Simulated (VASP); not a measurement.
# NbTe (P-6m2) in VASP: settings compared

Aim: see how the results for NbTe move with the level of theory and the settings. Levels: r2SCAN+D4, r2SCAN. Tasks: relaxation of cell and atoms, relaxation of the atoms, single point.

All numbers are computed with VASP 6.6.1; they aren't measurements. Logs are shortened: lines on timing, memory, paths and dates and some standing lists are left out, and cuts for length are marked.

### 1 The crystal as given

The structure is hexagonal, space group P-6m2 (No. 187). Conventional cell: a = 3.703 Å, b = 3.703 Å, c = 3.694 Å, α = 90.00°, β = 90.00°, γ = 120.00°. Te (site symmetry -6m2) has 6 Nb at 2.83 Å as nearest neighbours. Nb (site symmetry -6m2) has 6 Te at 2.83 Å as nearest neighbours.

The cell comes from a database or a generator and needn't be the stable form of this composition.

### 2 Relaxation of cell and atoms, r2SCAN+D4

INCAR reads:

```
SYSTEM = NbTe
ALGO     = Normal         ! electronic algorithm
EDIFF    = 1E-6           ! SCF threshold, eV
EDIFFG   = -0.01          ! ionic threshold
ENCUT    = 600            ! plane-wave cutoff, eV
IBRION   = 2              ! ionic algorithm
ISIF     = 3              ! what is computed and relaxed
ISMEAR   = 0              ! smearing method
IVDW     = 13             ! dispersion correction
LASPH    = .True.         ! aspherical terms in the spheres
LCHARG   = .False.        ! write CHGCAR
LMIXTAU  = .True.       
LREAL    = .False.        ! projectors in reciprocal space
LWAVE    = .False.        ! write WAVECAR
METAGGA  = R2SCAN         ! meta-GGA
NELM     = 80             ! most SCF steps
NSW      = 40             ! ionic steps
PREC     = Accurate       ! precision mode
SIGMA    = 0.05           ! smearing width, eV
VDW_A1   = 0.51559235   
VDW_A2   = 5.77342911   
VDW_S6   = 1.0          
VDW_S8   = 0.6018749
```

KPOINTS reads:

```
k-points
0
Gamma
  8 8 7
  0 0 0
```

POSCAR reads:

```
NbTe
1.0
    3.7029743866      0.0000000000      0.0000000000
   -1.8514871933      3.2068698884      0.0000000000
    0.0000000000      0.0000000000      3.6942110000
Te Nb
1 1
Direct
    0.6666666667      0.3333333333      0.0000000000
    0.0000000000      0.0000000000      0.5000000000
```

Potentials or basis: VASP PAW PBE potentials, release 64 (Te, Nb_sv).

Launch:

```sh
$ cat potpaw_PBE.64/Te/POTCAR potpaw_PBE.64/Nb_sv/POTCAR > POTCAR
$ mpirun -np 1 vasp_std > vasp.out
```

OUTCAR:

```text
SYSTEM = NbTe
   EDIFF = 1E-6
   EDIFFG = -0.01
   ENCUT = 600
   IBRION = 2
   ISIF = 3
   ISMEAR = 0
   IVDW = 13
   LASPH = .True.
   LREAL = .False.
   METAGGA = R2SCAN
   NELM = 80
   NSW = 40
   PREC = Accurate

 ion  position               nearest neighbor table
   1  0.667  0.333  0.000-   2 2.83   2 2.83   2 2.83   2 2.83   2 2.83   2 2.83
   2  0.000  0.000  0.500-   1 2.83   1 2.83   1 2.83   1 2.83   1 2.83   1 2.83

  LATTYP: Found a hexagonal cell.
 ALAT       =     3.7029743866
 C/A-ratio  =     0.9976334196

  Lattice vectors:

 A1 = (   3.7029743866,   0.0000000000,   0.0000000000)
 A2 = (  -1.8514871933,   3.2068698884,   0.0000000000)
 A3 = (   0.0000000000,   0.0000000000,   3.6942110000)

Analysis of symmetry for initial positions (statically):
=====================================================================
 Subroutine PRICEL returns:
 Original cell was already a primitive cell.

 Routine SETGRP: Setting up the symmetry group for a
 hexagonal supercell.

 Subroutine GETGRP returns: Found 12 space group operations
 (whereof 12 operations were pure point group operations)
 out of a pool of 24 trial point group operations.

The static configuration has the point symmetry D_3h.

Analysis of symmetry for dynamics (positions and initial velocities):
=====================================================================
 Subroutine PRICEL returns:
 Original cell was already a primitive cell.

 Routine SETGRP: Setting up the symmetry group for a
 hexagonal supercell.

 Subroutine GETGRP returns: Found 12 space group operations
 (whereof 12 operations were pure point group operations)
 out of a pool of 24 trial point group operations.

The dynamic configuration has the point symmetry D_3h.

 Subroutine INISYM returns: Found 12 space group operations
 (whereof 12 operations are pure point group operations),
 and found     1 'primitive' translations

----------------------------------------------------------------------------------------

                                     Primitive cell

  volume of cell :      43.8686

  direct lattice vectors                    reciprocal lattice vectors
     3.702974387  0.000000000  0.000000000     0.270053178  0.155915275  0.000000000
    -1.851487193  3.206869888  0.000000000     0.000000000  0.311830550  0.000000000
     0.000000000  0.000000000  3.694211000     0.000000000  0.000000000  0.270693796

  length of vectors
     3.702974387  3.702974387  3.694211000     0.311830550  0.311830550  0.270693796

  position of ions in fractional coordinates (direct lattice)
     0.666666667  0.333333333  0.000000000
     0.000000000  0.000000000  0.500000000

  ion indices of the primitive-cell ions
   primitive index   ion index
                 1           1
                 2           2

----------------------------------------------------------------------------------------

 KPOINTS: k-points

Automatic generation of k-mesh.
 Grid dimensions read from file:
 generate k-points for:    8    8    7

 Generating k-lattice:

  Cartesian coordinates                     Fractional coordinates (reciprocal lattice)
     0.033756647  0.019489409  0.000000000     0.125000000  0.000000000  0.000000000
     0.000000000  0.038978819  0.000000000     0.000000000  0.125000000  0.000000000
     0.000000000  0.000000000  0.038670542     0.000000000  0.000000000  0.142857143

  Length of vectors
     0.038978819  0.038978819  0.038670542

  Shift w.r.t. Gamma in fractional coordinates (k-lattice)
     0.000000000  0.000000000  0.000000000

 Subroutine IBZKPT returns following result:
 ===========================================

 Found     40 irreducible k-points:

 Following reciprocal coordinates:
            Coordinates               Weight
  0.000000  0.000000  0.000000      1.000000
  0.125000 -0.000000  0.000000      6.000000
  0.250000 -0.000000  0.000000      6.000000
  0.375000  0.000000  0.000000      6.000000
  0.500000 -0.000000  0.000000      3.000000
  0.125000  0.125000  0.000000      6.000000
[... 16 lines left out ...]
  0.250000 -0.000000  0.285714     12.000000
  0.375000  0.000000  0.285714     12.000000
 [... further k-points ...]
   k-points           NKPTS =     40   k-points in BZ     NKDIM =     40   number of bands    NBANDS=     13
   number of dos      NEDOS =    301   number of ions     NIONS =      2
   total plane-waves  NPLWV =  27000
   dimension x,y,z NGX =    30 NGY =   30 NGZ =   30
   dimension x,y,z NGXF=    60 NGYF=   60 NGZF=   60
   ions per type =               1   1
   NGX,Y,Z   is equivalent  to a cutoff of  13.47, 13.47, 13.50 a.u.
   NGXF,Y,Z  is equivalent  to a cutoff of  26.94, 26.94, 27.00 a.u.
 SYSTEM =  NbTe
   PREC   = accura    normal or accurate (medium, high low for compatibility)
   ISTART =      0    job   : 0-new  1-cont  2-samecut
   ICHARG =      2    charge: 1-file 2-atom 10-const
   ISPIN  =      1    spin polarized calculation?
   LNONCOLLINEAR =      F non collinear calculations
   LSORBIT =      F    spin-orbit coupling
   LASPH  =      T    aspherical Exc in radial PAW
   ENCUT  =  600.0 eV  44.10 Ry    6.64 a.u.   7.40  7.40  7.38*2*pi/ulx,y,z
   NELM   =     80;   NELMIN=  2; NELMDL= -5     # of ELM steps
   EDIFF  = 0.1E-05   stopping-criterion for ELM
   LREAL  =      F    real-space projection
   EDIFFG = -.1E-01   stopping-criterion for IOM
   NSW    =     40    number of steps for IOM
   IBRION =      2    ionic relax: 0-MD 1-quasi-New 2-CG
   NFREE  =      1    steps in history (QN), initial steepest desc. (CG)
   ISIF   =      3    stress and relaxation
   ISYM   =      2    0-nonsym 1-usesym 2-fastsym
   POTIM  = 0.5000    time-step for ionic-motion
   TEBEG  =    0.0;   TEEND  =   0.0 temperature during run
   PSTRESS=    0.0 pullay stress
   NELECT =      19.0000    total number of electrons
   NUPDOWN=      -1.0000    fix difference up-down
   EMIN   =  10.00;   EMAX   =-10.00  energy-range for DOS
[... 5 lines left out ...]
     AMIX     =   0.40;   BMIX     =  1.00
     AMIX_MAG =   1.60;   BMIX_MAG =  1.00
  volume/ion in A,a.u.               =      21.93       148.02
  Fermi-wavevector in a.u.,A,eV,Ry     =   1.238630  2.340671 20.874103  1.534203
  Thomas-Fermi vector in A             =   2.373147
   LORBIT       =      0    0 simple, 1 ext, 2 COOP (PROOUT), +10 PAW based schemes
   METAGGA = R2SCAN    functional components
   LHFCALC =     F    Hartree Fock is set to
   AEXX    =    0.0000 exact exchange contribution
   IVDW    =    13    specifies the selected vdW correction
   LEPSILON=     F    determine dielectric tensor
   LRPA    =     F    only Hartree local field effects (RPA)
 conjugate gradient relaxation of ions
 non-spin polarized calculation
 Gauss-broadening in eV      SIGMA  =   0.05
  energy-cutoff  :      600.00
  volume of cell :       43.87
 maximum number of plane-waves:      1509
 NGX is ok and might be reduce to    30
   NGX = 15   NGY = 15   NGZ = 15

--------------------------------------- Ionic step        1  -------------------------------------------

 number of electron      19.0000000 magnetization

 Free energy of the ion-electron system (eV)
  ---------------------------------------------------
  ext. energy  EPLUGINS =         0.00000000
  ---------------------------------------------------
  free energy    TOTEN  =       -50.66380278 eV

  energy without entropy =      -50.66124894  energy(sigma->0) =      -50.66252586

------------------------ aborting loop because EDIFF is reached ----------------------------------------

  DFT-D4 for vdW energy calculation

  Edisp (eV):   -0.31884

  FORCE on cell =-STRESS in cart. coord.  units (eV):
  Direction    XX          YY          ZZ          XY          YZ          ZX
  --------------------------------------------------------------------------------------
  -------------------------------------------------------------------------------------
  Total      -0.71236    -0.71236    -0.78685     0.00000     0.00000     0.00000
  in kB     -26.01682   -26.01682   -28.73736     0.00000     0.00000     0.00000
  external pressure =      -26.92 kB  Pullay stress =        0.00 kB
[... 181 lines left out ...]
  energy  without entropy=      -50.9883876322  energy(sigma->0) =      -50.98962956

--------------------------------------- Ionic step        6  -------------------------------------------

 number of electron      19.0000001 magnetization

 Free energy of the ion-electron system (eV)
  ---------------------------------------------------
  ext. energy  EPLUGINS =         0.00000000
  ---------------------------------------------------
  free energy    TOTEN  =       -50.66551299 eV

  energy without entropy =      -50.66300514  energy(sigma->0) =      -50.66425907

 E-fermi :  11.4722     XC(G=0): -12.1241

 val. band max:       11.3513279296   @ k =   0.2500  -0.0000   0.0000
 cond. band min:      11.4835423711   @ k =   0.1250  -0.0000   0.0000
 fundamental gap:      0.1322144416
 Fermi energy:        11.4722232252

 k-point     1 :       0.0000    0.0000    0.0000
  band No.  band energies     occupation
      1     -46.0429      2.00000
      2     -21.5527      2.00000
      3     -21.3421      2.00000
      4     -21.3421      2.00000
      5      -3.6481      2.00000
      6       7.9943      2.00000
      7       7.9943      2.00000
      8       8.2408      2.00000
      9       8.7968      2.00000
     10      11.5405      0.05331
     11      11.5405      0.05330
     12      14.0601      0.00000
     13      14.0601      0.00000
[... 353 lines left out ...]
 k-point    24 :       0.3750    0.0000    0.2857
  band No.  band energies     occupation
      1     -46.0294      2.00000
      2     -21.6001      2.00000
      3     -21.4658      2.00000
      4     -21.3647      2.00000
      5      -1.8081      2.00000
      6       4.7111      2.00000
      7       5.9586      2.00000
      8       7.4426      2.00000
      9       9.5529      2.00000
     10      11.9426      0.00000
     11      12.1169      0.00000
     12      13.7579      0.00000
     13      14.3706      0.00000

 [... further k-points ...]

------------------------ aborting loop because EDIFF is reached ----------------------------------------

  DFT-D4 for vdW energy calculation

  Edisp (eV):   -0.32539

  FORCE on cell =-STRESS in cart. coord.  units (eV):
  Direction    XX          YY          ZZ          XY          YZ          ZX
  --------------------------------------------------------------------------------------
  -------------------------------------------------------------------------------------
  Total       0.01275     0.01275     0.01592     0.00000     0.00000     0.00000
  in kB       0.47641     0.47641     0.59491     0.00000     0.00000     0.00000
  external pressure =        0.52 kB  Pullay stress =        0.00 kB
[... 17 lines left out ...]
  FREE ENERGIE OF THE ION-ELECTRON SYSTEM (eV)
  ---------------------------------------------------
  free  energy   TOTEN  =       -50.9908987348 eV

  energy  without entropy=      -50.9883908877  energy(sigma->0) =      -50.98964481

 reached required accuracy - stopping structural energy minimisation
```

Run time: 3.9 min. Hardware: 1 thread of Intel Xeon 6975P-C (Granite Rapids), shared host; peak memory 0.21 GiB.

What came out:

| Item | Value |
| --- | --- |
| Free energy | -50.9909 eV |
| Relaxed volume | 21.44 Å³/atom |
| Relaxed cell | a = 3.670 Å, b = 3.670 Å, c = 3.676 Å, α = 90.00°, β = 90.00°, γ = 120.00° |
| Space group after relaxing (to 0.05 Å) | P-6m2 (No. 187) |
| Energy gained by relaxing | 4.1 meV/atom |
| Ionic steps | 6 |
| Pressure after relaxing | 0.1 GPa |
| Band gap on the k mesh | none (metal or under the smearing width) |
| Dispersion energy per atom | -0.163 eV |

Step by step:
```
step  energy change (eV)  largest force (eV/Å)  pressure (GPa)  volume (Å³)
   1              0.0000                0.0000           -2.69        43.87
   2              0.0111                0.0000            4.59        41.57
   3             -0.0080                0.0000           -0.02        42.94
   4             -0.0080                0.0000            0.02        42.92
   5             -0.0082                0.0000            0.04        42.90
   6             -0.0083                0.0000            0.05        42.89
```

Final structure:
```
CELL_PARAMETERS angstrom
3.67028 0.00000 0.00000
-1.83514 3.17855 0.00000
0.00000 0.00000 3.67604
ATOMIC_POSITIONS crystal
Te 0.66667 0.33333 0.00000
Nb 0.00000 0.00000 0.50000
```

Caveat: the PAW data sets were made with another functional, which shifts forces and pressure a little; pairwise dispersion overbinds metals, which lowers pressure and volume. Spin-orbit coupling is left out, which matters for the levels of Te.

### 3 Relaxation of the atoms, r2SCAN (atoms moved at random, drawn with an rms of 0.1 Å)

INCAR reads:

```
SYSTEM = NbTe
ALGO = Normal
EDIFF = 1E-6
EDIFFG = -0.005
ENCUT = 520
IBRION = 2
ISIF = 2
ISMEAR = 0
LASPH = .TRUE.
LCHARG = .FALSE.
LMIXTAU = .TRUE.
LREAL = .FALSE.
LWAVE = .FALSE.
METAGGA = R2SCAN
NELM = 60
NSW = 40
PREC = Accurate
SIGMA = 0.05
```

KPOINTS reads:

```
k-points
0
G
  8 8 7
  0 0 0
```

POSCAR reads:

```
NbTe
1.0
    3.7029743866      0.0000000000      0.0000000000
   -1.8514871933      3.2068698884      0.0000000000
    0.0000000000      0.0000000000      3.6942110000
Te Nb
1 1
Direct
    0.6829960000      0.3399670000      0.0207290000
   -0.0082140000     -0.0164850000      0.5111650000
```

Potentials or basis: VASP PAW PBE potentials, release 64 (Te, Nb_sv).

Launch:

```sh
$ cat potpaw_PBE.64/Te/POTCAR potpaw_PBE.64/Nb_sv/POTCAR > POTCAR
$ mpirun -np 1 vasp_std > vasp.out
```

Run time: 12 min. Hardware: 1 thread of Intel Xeon 6975P-C (Granite Rapids), shared host; peak memory 0.28 GiB.

Results (log left out):

- Free energy: -50.6646 eV
- Energy gained by relaxing: 21.5 meV/atom
- Ionic steps: 7
- Pressure after relaxing: -1.7 GPa
- Band gap on the k mesh: none (metal or under the smearing width)

Stress tensor (GPa, compression positive):
```
-1.57  0.00  0.00
 0.00 -1.58  0.00
 0.00  0.00 -1.82
```

Step by step:
```csv
step,energy change (eV),largest force (eV/Å),pressure (GPa)
1,0.0000,0.9151,-1.24
2,-0.0425,0.0821,-1.66
3,-0.0427,0.0568,-1.66
4,-0.0427,0.0588,-1.66
5,-0.0429,0.0199,-1.66
6,-0.0429,0.0193,-1.66
7,-0.0429,0.0018,-1.66
```

Final structure:
```yaml
crystal:
  lattice:
    - [3.70297, 0.00000, 0.00000]
    - [-1.85149, 3.20687, 0.00000]
    - [0.00000, 0.00000, 3.69421]
  atoms:
    - { symbol: Te, position: [0.67070, 0.32839, 0.01594] }
    - { symbol: Nb, position: [0.00408, 0.99509, 0.51595] }
```

Levels at points of the mesh, in eV from the Fermi level:
| k point | band 6 | band 7 | band 8 | band 9 | band 10 | band 11 | band 12 | band 13 |
| --- | --- | --- | --- | --- | --- | --- | --- | --- |
| (0.00, 0.00, 0.00) | -3.44 | -3.44 | -3.12 | -2.64 | 0.07 | 0.07 | 2.50 | 2.50 |
| (0.50, 0.00, 0.00) | -7.63 | -4.18 | -2.91 | -2.76 | -0.28 | 1.28 | 1.58 | 3.09 |
| (0.00, 0.50, 0.00) | -7.63 | -4.18 | -2.91 | -2.76 | -0.28 | 1.28 | 1.58 | 3.09 |
| (0.50, 0.50, 0.00) | -7.63 | -4.18 | -2.91 | -2.76 | -0.28 | 1.28 | 1.58 | 3.09 |

Caveat: the PAW data sets were made with another functional, which shifts forces and pressure a little. The run has no spin-orbit coupling, so splittings on Te are missing.

### 4 Single point, r2SCAN

INCAR reads:

```
PREC     = Accurate       # precision mode
ENCUT    = 520            # plane-wave cutoff, eV
EDIFF    = 1E-6           # SCF threshold, eV
ISMEAR   = -1             # smearing method
SIGMA    = 0.05           # smearing width, eV
LREAL    = F              # projectors in reciprocal space
LASPH    = T              # aspherical terms in the spheres
NELM     = 80             # most SCF steps
ALGO     = Normal         # electronic algorithm
ISIF     = 2              # what is computed and relaxed
LWAVE    = F              # write WAVECAR
LCHARG   = F              # write CHGCAR
METAGGA  = R2SCAN         # meta-GGA
LMIXTAU  = T            
NBANDS   = 16             # bands
```

KPOINTS reads:

```
regular mesh
0
Gamma
  8 8 7
```

POSCAR reads:

```
NbTe
1.0
    3.7029743866      0.0000000000      0.0000000000
   -1.8514871933      3.2068698884      0.0000000000
    0.0000000000      0.0000000000      3.6942110000
Te Nb
1 1
Direct
    0.6666666667      0.3333333333      0.0000000000
    0.0000000000      0.0000000000      0.5000000000
```

Launch:

```sh
$ cat potpaw_PBE.64/Te/POTCAR potpaw_PBE.64/Nb_sv/POTCAR > POTCAR
$ mpirun -np 1 vasp_std > vasp.out
```

It took 65 s on 1 thread of Intel Xeon 6975P-C (Granite Rapids), shared host; peak memory 0.18 GiB.

It converged, with:

| Quantity | Value |
| --- | --- |
| Free energy | -50.6697 eV |
| Pressure | -1.6 GPa |
| Band gap on the k mesh | none (metal or under the smearing width) |

Stress tensor (GPa, compression positive):
```
-1.55  0.00  0.00
 0.00 -1.55  0.00
 0.00  0.00 -1.79
```

Levels at points of the mesh, in eV from the Fermi level:
```
           k point  band 7  band 8  band 9  band 10  band 11  band 12  band 13  band 14
(0.00, 0.00, 0.00)   -3.41   -3.08   -2.60     0.11     0.11     2.53     2.53     3.28
(0.50, 0.00, 0.00)   -4.14   -2.88   -2.73    -0.25     1.31     1.62     3.13     4.14
```

Caveat: the PAW data sets were made with another functional, which shifts forces and pressure a little. The run has no spin-orbit coupling, so splittings on Te are missing.

### 5 Overview

| task | level | cell | cutoff (eV) | smearing | gap on the mesh (eV) | pressure (GPa) |
| --- | --- | --- | --- | --- | --- | --- |
| relaxation of cell and atoms | r2SCAN+D4 | relaxed | 600 | gaussian 0.05 eV | none | 0.1 |
| relaxation of the atoms | r2SCAN | atoms relaxed from: atoms moved at random, drawn with an rms of 0.1 Å | 520 | gaussian 0.05 eV | none | -1.7 |
| single point | r2SCAN | as given | 520 | fermi-dirac 0.05 eV | none | -1.6 |

Alike in all rows: potentials or basis VASP PAW PBE potentials, release 64 (Te, Nb_sv); no spin polarisation; k mesh 8 × 8 × 7.

Caveats: the PAW data sets were made with another functional, which shifts forces and pressure a little; pairwise dispersion overbinds metals, which lowers pressure and volume (some runs).

Absolute energies hang on the potentials; compare differences alone.
